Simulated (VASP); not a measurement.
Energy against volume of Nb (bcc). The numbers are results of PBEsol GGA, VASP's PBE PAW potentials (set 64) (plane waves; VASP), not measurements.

```json
[
 {"V (Å³/atom)": "16.435", "E (eV/atom)": "-10.91547"},
 {"V (Å³/atom)": "16.959", "E (eV/atom)": "-10.94597"},
 {"V (Å³/atom)": "17.484", "E (eV/atom)": "-10.95478"},
 {"V (Å³/atom)": "18.008", "E (eV/atom)": "-10.94553"},
 {"V (Å³/atom)": "18.533", "E (eV/atom)": "-10.92099"}
]
```

Q: Fit a third-order Birch-Murnaghan equation of state.

A: 
The volume per atom is 17.46 Å^3/atom and the bulk modulus is 185 GPa. The pressure derivative of the bulk modulus is 4.83. The lattice constant a is 3.269 Å.

Measured: bulk modulus 173 GPa at 0 K (computed value off by +7.0 %), as given by Daniel Mejia-Rodriguez et al., Physical Review B (2018), arXiv:1807.09216 [0 K value with the zero-point phonon effect removed]; a 3.294 Å at 0 K (computed value off by -0.8 %), as given by Daniel Mejia-Rodriguez et al., Physical Review B (2018), arXiv:1807.09216 [static lattice: zero-point anharmonic expansion removed].

The compound is Nb in the bcc structure. It was relaxed first.
